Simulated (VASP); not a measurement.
## Cu3O2 under changes of volume

One of the cells (12.268 Å³/atom); the others are scaled copies at fixed shape and fractional positions:

```
Cu O
1.0
    -2.03638    2.03638    3.69795
     2.03638   -2.03638    3.69795
     2.03638    2.03638   -3.69795
Cu O
3 2
Cartesian
  0.0000 0.0000 0.0000
  0.0000 2.0364 1.8490
  2.0364 0.0000 1.8490
  0.0000 2.0364 0.0000
  2.0364 0.0000 0.0000
```

The cell comes from a database or a generator and needn't be the stable form of this composition.

| Property | Result |
| --- | --- |
| Program | VASP 6.6.1 |
| Functional | PBEsol |
| Potentials or basis | VASP PAW PBE potentials, release 64 (Cu, O) |
| Cutoff | 520 eV |
| k mesh | 9 × 9 × 9 |
| Occupations | fermi-dirac, width 0.05 eV |
| Spin | no spin polarisation |

```tsv
volume (Å³/atom)	energy over the lowest point (meV/atom)	pressure (GPa)
11.306	3.01	3.5
11.546	0.00	0.2
11.787	1.75	-2.8
12.268	?	?
12.508	30.50	-9.9
12.749	46.46	-11.7
```

**Question.** What does the run at 12.268 Å³/atom give?

**Answer.** Energy over the lowest point 17.45 meV/atom; pressure -7.8 GPa.

Worked out: A Birch-Murnaghan fit of order 3 (a polynomial in V^(-2/3)) to the other rows has its minimum at 11.57 Å³/atom with B0 = V·E''(V) = 151 GPa and B' = 5.0 at fixed shape and positions, which overstates the stiffness. It gives 17.50 meV/atom at 12.268 Å³/atom, against the run's 17.45, and -dE/dV = -7.6 GPa, against -7.8.

Energies are extrapolated to zero smearing.

Caveats: the PAW data sets were made with another functional, which shifts forces and pressure a little; an odd number of electrons without spin polarisation forces a metal; a magnetic or distorted state may lie lower; the run has no spin polarisation.

Time and hardware: 6 timed runs behind this (PBEsol equation of state; inputs of 5 atoms) needed 43 to 49 s of wall time each (median 45 s), on 2 MPI ranks of Intel Xeon 6975P-C (Granite Rapids). Launch command: `mpirun -np 2 vasp_std > vasp.out`. The hosts were shared with other jobs.
